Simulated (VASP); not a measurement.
Here is a VASP 6.6.1 calculation.

File INCAR:

```
SYSTEM = TiAgHg2
ALGO = Normal
EDIFF = 1E-8
ENCUT = 520
GGA = PS
ISIF = 2
ISMEAR = -1
LASPH = .TRUE.
LCHARG = .FALSE.
LEFG = .TRUE.
LREAL = .FALSE.
LWAVE = .FALSE.
NBANDS = 32
NELM = 80
PREC = Accurate
SIGMA = 0.03
```

The input KPOINTS:

```
k-points
0
G
  8 8 8
  0 0 0
```

File POSCAR:

```
TiAgHg2
1.0
    4.0939120434      0.0000000000      0.0000000000
    0.0000000000      4.0939120434      0.0000000000
    0.0000000000      0.0000000000      4.0051284087
Ti Ag Hg
1 1 2
Direct
    0.5000000000      0.5000000000      0.0000000000
    0.0000000000      0.0000000000      0.0000000000
    0.0000000000      0.5000000000      0.5000000000
    0.5000000000      0.0000000000      0.5000000000
```

Potentials or basis: VASP PAW PBE potentials, release 64 (Ti_sv, Ag, Hg).

Launch:

```console
$ cat potpaw_PBE.64/Ti_sv/POTCAR potpaw_PBE.64/Ag/POTCAR potpaw_PBE.64/Hg/POTCAR > POTCAR
$ mpirun -np 1 vasp_std > vasp.out
```

Problem. Predict the pressure.

Solution. 14.9 GPa.

Problem. Estimate the band gap on the k mesh.

Solution. Zero (an odd number of electrons rules out a gap without spin polarisation).

Stress tensor (GPa, compression positive):
```
15.63  0.00  0.00
 0.00 15.63  0.00
 0.00  0.00 13.47
```

Caveat: the cell stands under pressure; without QUAD_EFG the Cq values of the log hold for a quadrupole moment of 1 mb, not for the nuclei; the PAW data sets were made with another functional, which shifts forces and pressure a little; spin-orbit coupling is left out, which moves the levels of the heavy elements.

Cost: the VASP run behind this (4 atoms in its input) took 83 s (wall time) on one MPI rank of AMD EPYC 9R45 (Zen 5). The host was shared with other jobs, which can slow a run.
